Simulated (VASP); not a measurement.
# NbRu (P4/mmm) in VASP: single point with r2SCAN

Aim: the single point of NbRu with r2SCAN.

All numbers are computed with VASP 6.6.1; they aren't measurements. Logs are shortened: lines on timing, memory, paths and dates and some standing lists are left out, and cuts for length are marked.

## Step 1: The cell of the first run

Symmetry: P4/mmm, No. 123, tetragonal system. Conventional cell: a = 3.000 Å, b = 3.000 Å, c = 3.380 Å, α = 90.00°, β = 90.00°, γ = 90.00°. Nb (site symmetry 4/mmm) has 8 Ru at 2.71 Å and 6 Nb at 3.00 to 3.38 Å within 3.6 Å. Within 3.6 Å of Ru (site symmetry 4/mmm) lie 8 Nb at 2.71 Å and 6 Ru at 3.00 to 3.38 Å.

## Step 2: Single point, r2SCAN, collinear spin, zero start

Contents of POSCAR:

```
NbRu
1.0
    3.0000000000      0.0000000000      0.0000000000
    0.0000000000      3.0000000000      0.0000000000
    0.0000000000      0.0000000000      3.3800000000
Nb Ru
1 1
Direct
    0.0000000000      0.0000000000      0.0000000000
    0.5000000000      0.5000000000      0.5000000000
```

Contents of INCAR.step1:

```
PREC = Accurate
ENCUT = 550
ISMEAR = 1
SIGMA = 0.05
LREAL = False
LASPH = True
NELM = 200
ISPIN = 2
MAGMOM = 0 0
LMAXMIX = 4
NBANDS = 24
GGA = PE
ALGO = Normal
EDIFF = 1E-5
LWAVE = True
LCHARG = False
GGA_COMPAT = False
```

Contents of INCAR.step2:

```
PREC = Accurate
ENCUT = 550
EDIFF = 1E-6
ISMEAR = 1
SIGMA = 0.05
LREAL = False
LASPH = True
NELM = 200
ALGO = Normal
ISIF = 2
LWAVE = False
LCHARG = False
ISPIN = 2
MAGMOM = 0 0
LORBIT = 11
LMAXMIX = 4
METAGGA = R2SCAN
LMIXTAU = True
NBANDS = 24
ISTART = 1
GGA_COMPAT = False
```

Contents of KPOINTS:

```
Automatic mesh
0
Gamma
  5 5 4
```

Potentials or basis: VASP PAW PBE potentials, release 64 (Nb_sv, Ru_pv).

On the command line:

```
$ cat potpaw_PBE.64/Nb_sv/POTCAR potpaw_PBE.64/Ru_pv/POTCAR > POTCAR
$ cp INCAR.step1 INCAR
$ mpirun -np 1 vasp_std > vasp.out
$ cp INCAR.step2 INCAR
$ mpirun -np 1 vasp_std > vasp.out
```

OUTCAR:

```text
PREC = Accurate
   ENCUT = 550
   EDIFF = 1E-6
   ISMEAR = 1
   LREAL = False
   LASPH = True
   NELM = 200
   ISIF = 2
   ISPIN = 2
   LORBIT = 11
   METAGGA = R2SCAN
   ISTART = 1

 ion  position               nearest neighbor table
   1  0.000  0.000  0.000-   2 2.71   2 2.71   2 2.71   2 2.71   2 2.71   2 2.71   2 2.71   2 2.71

   2  0.500  0.500  0.500-   1 2.71   1 2.71   1 2.71   1 2.71   1 2.71   1 2.71   1 2.71   1 2.71

  LATTYP: Found a simple tetragonal cell.
 ALAT       =     3.0000000000
 C/A-ratio  =     1.1266666667

  Lattice vectors:

 A1 = (   3.0000000000,   0.0000000000,   0.0000000000)
 A2 = (   0.0000000000,   3.0000000000,   0.0000000000)
 A3 = (   0.0000000000,   0.0000000000,   3.3800000000)

Analysis of symmetry for initial positions (statically):
=====================================================================
 Subroutine PRICEL returns:
 Original cell was already a primitive cell.

 Routine SETGRP: Setting up the symmetry group for a
 simple tetragonal supercell.

 Subroutine GETGRP returns: Found 16 space group operations
 (whereof 16 operations were pure point group operations)
 out of a pool of 16 trial point group operations.

The static configuration has the point symmetry D_4h.

Analysis of symmetry for dynamics (positions and initial velocities):
=====================================================================
 Subroutine PRICEL returns:
 Original cell was already a primitive cell.

 Routine SETGRP: Setting up the symmetry group for a
 simple tetragonal supercell.

 Subroutine GETGRP returns: Found 16 space group operations
 (whereof 16 operations were pure point group operations)
 out of a pool of 16 trial point group operations.

The dynamic configuration has the point symmetry D_4h.

Analysis of structural, dynamic, and magnetic symmetry:
=====================================================================
 Subroutine PRICEL returns:
 Original cell was already a primitive cell.

 Routine SETGRP: Setting up the symmetry group for a
 simple tetragonal supercell.

 Subroutine GETGRP returns: Found 16 space group operations
 (whereof 16 operations were pure point group operations)
 out of a pool of 16 trial point group operations.

The overall configuration has the point symmetry D_4h.

 Subroutine INISYM returns: Found 16 space group operations
 (whereof 16 operations are pure point group operations),
 and found     1 'primitive' translations

----------------------------------------------------------------------------------------

                                     Primitive cell

  volume of cell :      30.4200

  direct lattice vectors                    reciprocal lattice vectors
     3.000000000  0.000000000  0.000000000     0.333333333  0.000000000  0.000000000
     0.000000000  3.000000000  0.000000000     0.000000000  0.333333333  0.000000000
     0.000000000  0.000000000  3.380000000     0.000000000  0.000000000  0.295857988

  length of vectors
     3.000000000  3.000000000  3.380000000     0.333333333  0.333333333  0.295857988

  position of ions in fractional coordinates (direct lattice)
     0.000000000  0.000000000  0.000000000
     0.500000000  0.500000000  0.500000000

  ion indices of the primitive-cell ions
   primitive index   ion index
                 1           1
                 2           2

----------------------------------------------------------------------------------------

 KPOINTS: Automatic mesh

Automatic generation of k-mesh.
 Grid dimensions read from file:
 generate k-points for:    5    5    4

 Generating k-lattice:

  Cartesian coordinates                     Fractional coordinates (reciprocal lattice)
     0.066666667  0.000000000  0.000000000     0.200000000  0.000000000  0.000000000
     0.000000000  0.066666667  0.000000000     0.000000000  0.200000000  0.000000000
     0.000000000  0.000000000  0.073964497     0.000000000  0.000000000  0.250000000

  Length of vectors
     0.066666667  0.066666667  0.073964497

  Shift w.r.t. Gamma in fractional coordinates (k-lattice)
     0.000000000  0.000000000  0.000000000

 Subroutine IBZKPT returns following result:
 ===========================================

 Found     18 irreducible k-points:

 Following reciprocal coordinates:
            Coordinates               Weight
  0.000000  0.000000  0.000000      1.000000
  0.200000  0.000000  0.000000      4.000000
  0.400000  0.000000  0.000000      4.000000
  0.200000  0.200000  0.000000      4.000000
  0.400000  0.200000  0.000000      8.000000
  0.400000  0.400000  0.000000      4.000000
[... 10 lines left out ...]
  0.400000  0.200000  0.500000      8.000000
  0.400000  0.400000  0.500000      4.000000
   k-points           NKPTS =     18   k-points in BZ     NKDIM =     18   number of bands    NBANDS=     24
   number of dos      NEDOS =    301   number of ions     NIONS =      2
   total plane-waves  NPLWV =  16128
   dimension x,y,z NGX =    24 NGY =   24 NGZ =   28
   dimension x,y,z NGXF=    48 NGYF=   48 NGZF=   56
   ions per type =               1   1
   NGX,Y,Z   is equivalent  to a cutoff of  13.30, 13.30, 13.77 a.u.
   NGXF,Y,Z  is equivalent  to a cutoff of  26.60, 26.60, 27.54 a.u.
 SYSTEM =  unknown system
   PREC   = accura    normal or accurate (medium, high low for compatibility)
   ISTART =      1    job   : 0-new  1-cont  2-samecut
   ICHARG =      0    charge: 1-file 2-atom 10-const
   ISPIN  =      2    spin polarized calculation?
   LNONCOLLINEAR =      F non collinear calculations
   LSORBIT =      F    spin-orbit coupling
   LASPH  =      T    aspherical Exc in radial PAW
   ENCUT  =  550.0 eV  40.42 Ry    6.36 a.u.   5.74  5.74  6.46*2*pi/ulx,y,z
   NELM   =    200;   NELMIN=  2; NELMDL=  0     # of ELM steps
   EDIFF  = 0.1E-05   stopping-criterion for ELM
   LREAL  =      F    real-space projection
   EDIFFG = 0.1E-04   stopping-criterion for IOM
   NSW    =      0    number of steps for IOM
   IBRION =     -1    ionic relax: 0-MD 1-quasi-New 2-CG
   NFREE  =      0    steps in history (QN), initial steepest desc. (CG)
   ISIF   =      2    stress and relaxation
   ISYM   =      2    0-nonsym 1-usesym 2-fastsym
   POTIM  = 0.5000    time-step for ionic-motion
   TEBEG  =    0.0;   TEEND  =   0.0 temperature during run
   PSTRESS=    0.0 pullay stress
   NELECT =      27.0000    total number of electrons
   NUPDOWN=      -1.0000    fix difference up-down
   EMIN   =  10.00;   EMAX   =-10.00  energy-range for DOS
   EFERMI =   0.00;   METHOD = LEGACY
   ISMEAR =     1;   SIGMA  =   0.05  broadening in eV -4-tet -1-fermi 0-gaus
   EFERMI_NEDOS =   21; number of points for ismear=-14 and -15
   IALGO  =     38    algorithm
   IMIX   =      4    mixing-type and parameters
     AMIX     =   0.40;   BMIX     =  1.00
     AMIX_MAG =   1.60;   BMIX_MAG =  1.00
  volume/ion in A,a.u.               =      15.21       102.64
  Fermi-wavevector in a.u.,A,eV,Ry     =   1.573293  2.973093 33.677844  2.475252
  Thomas-Fermi vector in A             =   2.674599
   LORBIT       =     11    0 simple, 1 ext, 2 COOP (PROOUT), +10 PAW based schemes
   METAGGA = R2SCAN    functional components
   LHFCALC =     F    Hartree Fock is set to
   AEXX    =    0.0000 exact exchange contribution
   IVDW    =     0    specifies the selected vdW correction
   LEPSILON=     F    determine dielectric tensor
   LRPA    =     F    only Hartree local field effects (RPA)
 spin polarized calculation
 Methfessel and Paxton  Order N= 1 SIGMA  =   0.05
  energy-cutoff  :      550.00
  volume of cell :       30.42
 maximum number of plane-waves:       913
 NGX is ok and might be reduce to    24
   NGX = 11   NGY = 11   NGZ = 13

 number of electron      27.0000001 magnetization       0.0000043

 Free energy of the ion-electron system (eV)
  ---------------------------------------------------
  ext. energy  EPLUGINS =         0.00000000
  ---------------------------------------------------
  free energy    TOTEN  =       -50.75360577 eV

  energy without entropy =      -50.75311360  energy(sigma->0) =      -50.75344171

 E-fermi :  12.9729     XC(G=0): -14.6381

 val. band max:       12.9097038876   @ k =   0.2000   0.0000   0.2500
 cond. band min:      12.9825111767   @ k =   0.4000   0.0000   0.2500
 fundamental gap:      0.0728072891
 Fermi energy:        12.9728848335

 spin component 1

 k-point     1 :       0.0000    0.0000    0.0000
  band No.  band energies     occupation
      1     -44.2286      1.00000
      2     -31.1845      1.00000
      3     -31.1245      1.00000
      4     -31.1245      1.00000
      5     -19.4684      1.00000
      6     -19.2382      1.00000
[... 16 lines left out ...]
     23      27.4560      0.00000
     24      29.8462      0.00000
[... 435 lines left out ...]
      1     -44.0933      1.00000
      2     -31.2907      1.00000
      3     -31.2864      1.00000
      4     -31.1964      1.00000
      5     -19.7834      1.00000
      6     -19.7721      1.00000
[... 16 lines left out ...]
     23      25.6392      0.00000
     24      26.1153      0.00000
 Fermi energy:        12.9728848335

 spin component 2

 k-point     1 :       0.0000    0.0000    0.0000
  band No.  band energies     occupation
      1     -44.2286      1.00000
      2     -31.1845      1.00000
      3     -31.1245      1.00000
      4     -31.1245      1.00000
      5     -19.4684      1.00000
      6     -19.2382      1.00000
[... 16 lines left out ...]
     23      27.4560      0.00000
     24      29.8462      0.00000
[... 436 lines left out ...]
      2     -31.2907      1.00000
      3     -31.2864      1.00000
      4     -31.1964      1.00000
      5     -19.7834      1.00000
      6     -19.7721      1.00000
[... 16 lines left out ...]
     23      25.6392      0.00000
     24      26.1153      0.00000

------------------------ aborting loop because EDIFF is reached ----------------------------------------

  FORCE on cell =-STRESS in cart. coord.  units (eV):
  Direction    XX          YY          ZZ          XY          YZ          ZX
  --------------------------------------------------------------------------------------
  -------------------------------------------------------------------------------------
  Total        1.4736584      1.4736584      2.6333296      0.0000000      0.0000000      0.0000000
  in kB       77.6154528     77.6154528    138.6936564      0.0000000      0.0000000      0.0000000
  external PRESSURE =      97.9748540 kB  Pullay stress =       0.0000000 kB

 VOLUME and BASIS-vectors are now :
 -----------------------------------------------------------------------------
  energy-cutoff  :      550.00
  volume of cell :       30.42
      direct lattice vectors                 reciprocal lattice vectors
     3.000000000  0.000000000  0.000000000     0.333333333  0.000000000  0.000000000
     0.000000000  3.000000000  0.000000000     0.000000000  0.333333333  0.000000000
     0.000000000  0.000000000  3.380000000     0.000000000  0.000000000  0.295857988

 POSITION                                       TOTAL-FORCE (eV/Angst)
 -----------------------------------------------------------------------------------
      0.00000      0.00000      0.00000         0.000000      0.000000      0.000000
      1.50000      1.50000      1.69000         0.000000      0.000000      0.000000
 -----------------------------------------------------------------------------------
    total drift:                                0.000000      0.000000     -0.000000

  FREE ENERGIE OF THE ION-ELECTRON SYSTEM (eV)
  ---------------------------------------------------
  free  energy   TOTEN  =       -50.7536057677 eV

  energy  without entropy=      -50.7531136012  energy(sigma->0) =      -50.75344171

 total charge

# of ion       s       p       d       tot
------------------------------------------
    1        2.228   6.050   2.356  10.634
    2        0.425   6.276   6.105  12.806
--------------------------------------------------
tot          2.653  12.326   8.461  23.440

 magnetization (x)

# of ion       s       p       d       tot
------------------------------------------
    1        0.000   0.000   0.000   0.000
    2        0.000   0.000   0.000   0.000
--------------------------------------------------
tot          0.000   0.000   0.000   0.000
```

Wall time 91 s (1 thread of Intel Xeon 8481C, shared host); peak memory 0.18 GiB.

Results:

* Free energy: -50.7536 eV
* Pressure: 9.8 GPa
* Net moment: 0.00 μB per cell
* Valence electrons inside the program's atomic spheres: Nb 10.63; Ru 12.81

Stress tensor (GPa, compression positive):
```
 7.76  0.00  0.00
 0.00  7.76  0.00
 0.00  0.00 13.87
```

Caveat: the k points lie up to 0.46 Å⁻¹ apart; no moment was typed at the start, so none could form; the PAW data sets were made with another functional, which shifts forces and pressure a little.
